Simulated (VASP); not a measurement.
# SnBr2 (P-3m1): band edges, masses and strain

The runs below take SnBr2 at its given cell and follow the band edges through several levels. The start is a computed cell from the Materials Project.

Main program and level: VASP 6.6.1; PBEsol; plane waves and PAW (Sn_d, Br), in the first sound run; inputs show where later runs differ.

### Step 1. Set-up

It takes space group P-3m1 (No. 164, trigonal). Conventional cell: a = 4.330 Å, b = 4.330 Å, c = 6.560 Å, α = 90.00°, β = 90.00°, γ = 120.00°. Nearest to Sn lie 6 Br at 3.01 Å. Nearest to Br lie 3 Sn at 3.01 Å. Farther neighbours and most contacts between anions are not listed.

Coordinates:

```xyz
3
Lattice="4.3298 0.0000 0.0000 -2.1649 3.7497 0.0000 0.0000 0.0000 6.5599" Properties=species:S:1:pos:R:3 pbc="T T T"
Sn    0.0000    0.0000    3.2800
Br    2.1649    1.2499    1.6072
Br    0.0000    2.4998    4.9528
```

### Step 2. Relaxation of the atoms

The cell is kept as given; the atoms are relaxed first, so that no residual force shifts the band edges.

INCAR

```
SYSTEM = SnBr2
PREC = Accurate
ENCUT = 400
EDIFF = 1E-06
NELM = 100
ISMEAR = 0
SIGMA = 0.02
LREAL = .FALSE.
ALGO = Normal
GGA = PS
NBANDS = 20
LORBIT = 11
LWAVE = .FALSE.
LCHARG = .FALSE.
KPAR = 4
IBRION = 2
NSW = 40
ISIF = 2
EDIFFG = -0.005
```

POSCAR

```
SnBr2
1.0
    4.3298098040      0.0000000000      0.0000000000
   -2.1649049020      3.7497252830      0.0000000000
    0.0000000000      0.0000000000      6.5599050000
Sn Br
1 2
Direct
    0.0000000000      0.0000000000      0.5000000000
    0.6666666670      0.3333333330      0.2449960000
    0.3333333330      0.6666666670      0.7550040000
```

KPOINTS

```
Automatic mesh
0
Gamma
8 8 4
0 0 0
```

Potentials, in the order of the species: Sn_d and Br (PBE family, release 64).

Run with:

```
$ mpirun -np 4 vasp_std
```

Log:

```text
[banner, memory and clock lines left out]
running    4 mpi-ranks, on    1 nodes
 distrk:  each k-point on    1 cores,    4 groups
 distr:  one band on    1 cores,    1 groups

 POSCAR found type information on POSCAR SnBr
 POSCAR found :  2 types and       3 ions
|                                                                             |
|               ----> ADVICE to this user running VASP <----                  |
|                                                                             |
|     You enforced a specific xc type in the INCAR file but a different       |
|     [... a line on the potential file left out ...]
|     I HOPE YOU KNOW WHAT YOU ARE DOING!                                     |
|                                                                             |

 LDA part: xc-table for (Slater+PW92), standard interpolation
 POSCAR, INCAR and KPOINTS ok, starting setup
 FFT: planning ... GRIDC
 FFT: planning ... GRID_SOFT
 FFT: planning ... GRID
 WAVECAR not read
 entering main loop
       N       E                     dE             d eps       ncg     rms          rms(c)
DAV:   1     0.213654190197E+03    0.21365E+03   -0.11614E+04  1412   0.123E+03
DAV:   2     0.145062101665E+02   -0.19915E+03   -0.19109E+03  1604   0.315E+02
DAV:   3    -0.968359798752E+01   -0.24190E+02   -0.23932E+02  1696   0.112E+02
DAV:   4    -0.104117610831E+02   -0.72816E+00   -0.72707E+00  1616   0.233E+01
DAV:   5    -0.104293290596E+02   -0.17568E-01   -0.17567E-01  1724   0.363E+00    0.456E+00
DAV:   6    -0.101485200787E+02    0.28081E+00   -0.71836E-01  1876   0.512E+00    0.257E+00
DAV:   7    -0.101392079777E+02    0.93121E-02   -0.18239E-01  1796   0.207E+00    0.104E+00
DAV:   8    -0.101406930957E+02   -0.14851E-02   -0.22258E-02  1676   0.122E+00    0.134E-01
DAV:   9    -0.101406802006E+02    0.12895E-04   -0.25345E-03  1604   0.342E-01    0.850E-02
DAV:  10    -0.101408211779E+02   -0.14098E-03   -0.29841E-04  1560   0.953E-02    0.388E-02
DAV:  11    -0.101408616469E+02   -0.40469E-04   -0.81540E-05  1588   0.604E-02    0.616E-03
DAV:  12    -0.101408626103E+02   -0.96337E-06   -0.10000E-05  1656   0.205E-02    0.350E-03
DAV:  13    -0.101408628976E+02   -0.28731E-06   -0.64644E-07  1184   0.481E-03
   1 F= -.10140863E+02 E0= -.10140863E+02  d E =-.101409E+02
 curvature:   0.00 expect dE= 0.000E+00 dE for cont linesearch  0.000E+00
 trial: gam= 0.00000 g(F)=  0.179E-02 g(S)=  0.000E+00 ort = 0.000E+00 (trialstep = 0.100E+01)
 search vector abs. value=  0.179E-02
 bond charge predicted
       N       E                     dE             d eps       ncg     rms          rms(c)
DAV:   1    -0.101421177971E+02   -0.12552E-02   -0.11760E-01  1400   0.142E+00    0.160E-01
DAV:   2    -0.101425056787E+02   -0.38788E-03   -0.43164E-03  1516   0.358E-01    0.448E-02
DAV:   3    -0.101424991883E+02    0.64904E-05   -0.50605E-05  1620   0.479E-02    0.356E-02
DAV:   4    -0.101424954067E+02    0.37816E-05   -0.15674E-05  1576   0.201E-02    0.151E-02
DAV:   5    -0.101424957939E+02   -0.38714E-06   -0.26799E-06  1512   0.877E-03
   2 F= -.10142496E+02 E0= -.10142496E+02  d E =-.163290E-02
[...]
3 F= -.10145452E+02 E0= -.10145452E+02  d E =-.458891E-02
[...]
4 F= -.10142483E+02 E0= -.10142483E+02  d E =-.162004E-02
 curvature:  20.80 expect dE= 0.259E-01 dE for cont linesearch  0.259E-01
 ZBRENT: bracketing found
 ZBRENT: interpolating
 opt :   5.4977  next Energy=   -10.145824 (dE=-0.496E-02)
 bond charge predicted
       N       E                     dE             d eps       ncg     rms          rms(c)
DAV:   1    -0.101378326382E+02    0.46498E-02   -0.23734E+00  1400   0.640E+00    0.691E-01
DAV:   2    -0.101460809443E+02   -0.82483E-02   -0.91349E-02  1508   0.165E+00    0.187E-01
DAV:   3    -0.101459050211E+02    0.17592E-03   -0.10939E-03  1632   0.223E-01    0.153E-01
DAV:   4    -0.101458233322E+02    0.81689E-04   -0.30762E-04  1572   0.873E-02    0.665E-02
DAV:   5    -0.101458251882E+02   -0.18560E-05   -0.48406E-05  1532   0.385E-02    0.142E-02
DAV:   6    -0.101458253750E+02   -0.18683E-06   -0.66086E-06  1444   0.135E-02
   5 F= -.10145825E+02 E0= -.10145825E+02  d E =-.496248E-02
 curvature:  -0.30 expect dE=-0.755E-08 dE for cont linesearch -0.755E-08
 trial: gam= 0.00000 g(F)=  0.252E-07 g(S)=  0.000E+00 ort =-0.673E-05 (trialstep = 0.190E+01)
 search vector abs. value=  0.253E-07
 reached required accuracy - stopping structural energy minimisation
```

The job ended after 17 s (4 MPI ranks of Intel Xeon 6975P-C (Granite Rapids), shared host; peak memory 0.85 GiB; 65 s of CPU time).

Lines that name or quote the potential files are left out of all logs, and their timing lines are given in words.

Parts of OUTCAR (step 2):

```text
ion  position               nearest neighbor table
   1  0.000  0.000  0.500-   2 3.01   3 3.01   3 3.01   2 3.01   2 3.01   3 3.01
   2  0.667  0.333  0.245-   1 3.01   1 3.01   1 3.01
   3  0.333  0.667  0.755-   1 3.01   1 3.01   1 3.01

  LATTYP: Found a hexagonal cell.
 ALAT       =     4.3298098040
 C/A-ratio  =     1.5150561565

 Subroutine GETGRP returns: Found 12 space group operations
 (whereof 12 operations were pure point group operations)

The static configuration has the point symmetry D_3d.

 Found     35 irreducible k-points:

   k-points           NKPTS =     35   k-points in BZ     NKDIM =     35   number of bands    NBANDS=     20

   dimension x,y,z NGX =    28 NGY =   28 NGZ =   48
   dimension x,y,z NGXF=    56 NGYF=   56 NGZF=   96

   ENCUT  =  400.0 eV  29.40 Ry    5.42 a.u.   7.06  7.06 10.70*2*pi/ulx,y,z

   NELECT =      28.0000    total number of electrons

 k-points in reciprocal lattice and weights: Automatic mesh
   0.00000000  0.00000000  0.00000000       0.004
   0.12500000  0.00000000  0.00000000       0.023
   0.25000000  0.00000000  0.00000000       0.023
   0.37500000  0.00000000  0.00000000       0.023
   0.50000000  0.00000000  0.00000000       0.012
   0.12500000  0.12500000  0.00000000       0.023
   0.25000000  0.12500000  0.00000000       0.047
   0.37500000  0.12500000  0.00000000       0.047
   0.25000000  0.25000000  0.00000000       0.023
[...]
0.25000000  0.25000000  0.50000000       0.023
   0.37500000  0.25000000  0.50000000       0.023

 average (electrostatic) potential at core
       1-104.9038       2 -63.6628       3 -63.6628

 E-fermi :   1.2851

 k-point     1 :       0.0000    0.0000    0.0000
  band No.  band energies     occupation
    ...
     10      -0.6106      2.00000
     11      -0.5594      2.00000
     12      -0.5594      2.00000
     13      -0.1352      2.00000
     14       0.0850      2.00000
     15       3.2438      0.00000
     16       4.7371      0.00000
     17       4.7371      0.00000
     18       7.8850      0.00000
     19       9.4848      0.00000
    ...

 k-point     2 :       0.1250    0.0000    0.0000
  band No.  band energies     occupation
    ...
     10      -0.8941      2.00000
     11      -0.8111      2.00000
     12      -0.4071      2.00000
     13      -0.1441      2.00000
     14       0.6459      2.00000
     15       3.6266      0.00000
     16       4.4403      0.00000
     17       4.8631      0.00000
     18       8.3599      0.00000
     19       8.6366      0.00000
    ...

 k-point     3 :       0.2500    0.0000    0.0000
  band No.  band energies     occupation
    ...
     10      -1.2928      2.00000
     11      -1.2326      2.00000
     12      -0.3668      2.00000
     13      -0.2521      2.00000
     14       0.9866      2.00000
     15       3.8546      0.00000
     16       4.8359      0.00000
     17       5.1023      0.00000
     18       7.6365      0.00000
     19       8.7110      0.00000
    ...

  Total       -0.2730649     -0.2730649     -0.0895125      0.0000000      0.0000000      0.0000000
  in kB       -4.1078129     -4.1078129     -1.3465680      0.0000000      0.0000000      0.0000000
  external PRESSURE =      -3.1873979 kB  Pullay stress =       0.0000000 kB

  energy-cutoff  :      400.00
  volume of cell :      106.50
      direct lattice vectors                 reciprocal lattice vectors
     4.329809804  0.000000000  0.000000000     0.230957027  0.133343102  0.000000000
    -2.164904902  3.749725283  0.000000000     0.000000000  0.266686204  0.000000000
     0.000000000  0.000000000  6.559905000     0.000000000  0.000000000  0.152441232

 POSITION                                       TOTAL-FORCE (eV/Angst)
 -----------------------------------------------------------------------------------
      0.00000      0.00000      3.27995        -0.000000      0.000000     -0.000000
      2.16490      1.24991      1.64332         0.000000      0.000000     -0.000511
     -0.00000      2.49982      4.91658        -0.000000     -0.000000      0.000511
 -----------------------------------------------------------------------------------
    total drift:                               -0.000000      0.000000      0.000000

  FREE ENERGIE OF THE ION-ELECTRON SYSTEM (eV)
  ---------------------------------------------------
  free  energy   TOTEN  =       -10.1458253750 eV

  energy  without entropy=      -10.1458253750  energy(sigma->0) =      -10.14582538

 reached required accuracy - stopping structural energy minimisation

 total charge
# of ion       s       p       d       tot
------------------------------------------
    1        1.461   0.528   9.991  11.979
    2        1.611   3.191   0.013   4.815
    3        1.611   3.191   0.013   4.815
--------------------------------------------------
tot          4.683   6.911  10.016  21.609

[... 3 further parts left out ...]
```

CONTCAR:

```
SnBr2
   1.00000000000000
     4.3298098039999999    0.0000000000000000    0.0000000000000000
    -2.1649049020000000    3.7497252830000001    0.0000000000000000
     0.0000000000000000    0.0000000000000000    6.5599049999999997
  Sn              Br
     1     2
Direct
     0.0000000000000000    0.0000000000000000    0.5000000000000000
     0.6666666670000012    0.3333333329999988    0.2505099439730381
     0.3333333329999988    0.6666666670000012    0.7494900560269619
```

The gap is read on the k-mesh alone, so it is an upper bound where the band edges lie off the mesh. The PAW data sets were made with PBE, which is usual practice but a small mismatch for other functionals. The run keeps the 12 symmetry operations of its start, so it cannot find a distortion of lower symmetry.

Relaxation path:

| step | energy less that of the first step (eV) | largest force (eV/Å) |
| --- | --- | --- |
| 1 | 0.0000 | 0.1364 |
| 2 | -0.0016 | 0.1120 |
| 3 | -0.0046 | 0.0378 |
| 4 | -0.0016 | 0.1137 |
| 5 | -0.0050 | 0.0005 |

The atoms that moved most (Å):

```csv
atom,dx,dy,dz,length
Br3,0.000,0.000,-0.036,0.036
Br2,0.000,0.000,0.036,0.036
```

Final coordinates:

```xyz
3
Lattice="4.3298 0.0000 0.0000 -2.1649 3.7497 0.0000 0.0000 0.0000 6.5599" Properties=species:S:1:pos:R:3 pbc="T T T"
Sn    0.0000    0.0000    3.2800
Br    2.1649    1.2499    1.6433
Br    0.0000    2.4998    4.9166
```

This step gave:

| Quantity | Value |
| --- | --- |
| SCF cycles | 37 |
| electrons | 28 |
| bands | 20 |
| irreducible k-points | 35 |
| symmetry operations | 12 |
| free energy (TOTEN) | -10.15 eV |
| Fermi energy | 1.285 eV |
| pressure | -0.3187 GPa |
| metallic | no |
| valence top at k | 0.375, 0.25, 0.5 |
| conduction bottom at k | 0, 0, 0.5 |
| least direct gap at k | 0, 0, 0.5 |
| gap on the k-mesh | 1.825 eV |
| least direct gap on the k-mesh | 2.056 eV |

The relaxation ends 1.7 meV an atom lower, with a largest force of 5.1e-4 eV/Å.

(Continued in part 2 of 11.)

[Lines on the potential files, build, host, timing and source positions are cut from VASP's logs without a mark.]

[Logs are printed without paths, hosts, clocks, repeated set-up lines and the standing remarks that a program may print on its own settings, such as how far it seeks lower states.]

[Hosts, paths, dates, database ids (printed as entryN), source tags and the programs' standing remarks are cut or masked in the printed files.]

[In band tables of VASP the shares of atoms and orbitals are scaled to a sum of 1 inside the atoms' spheres.]

[Gaps and slopes under strain along one axis are those of the sampled path and mesh points; where strain splits equal valleys, another of them can be the edge.]
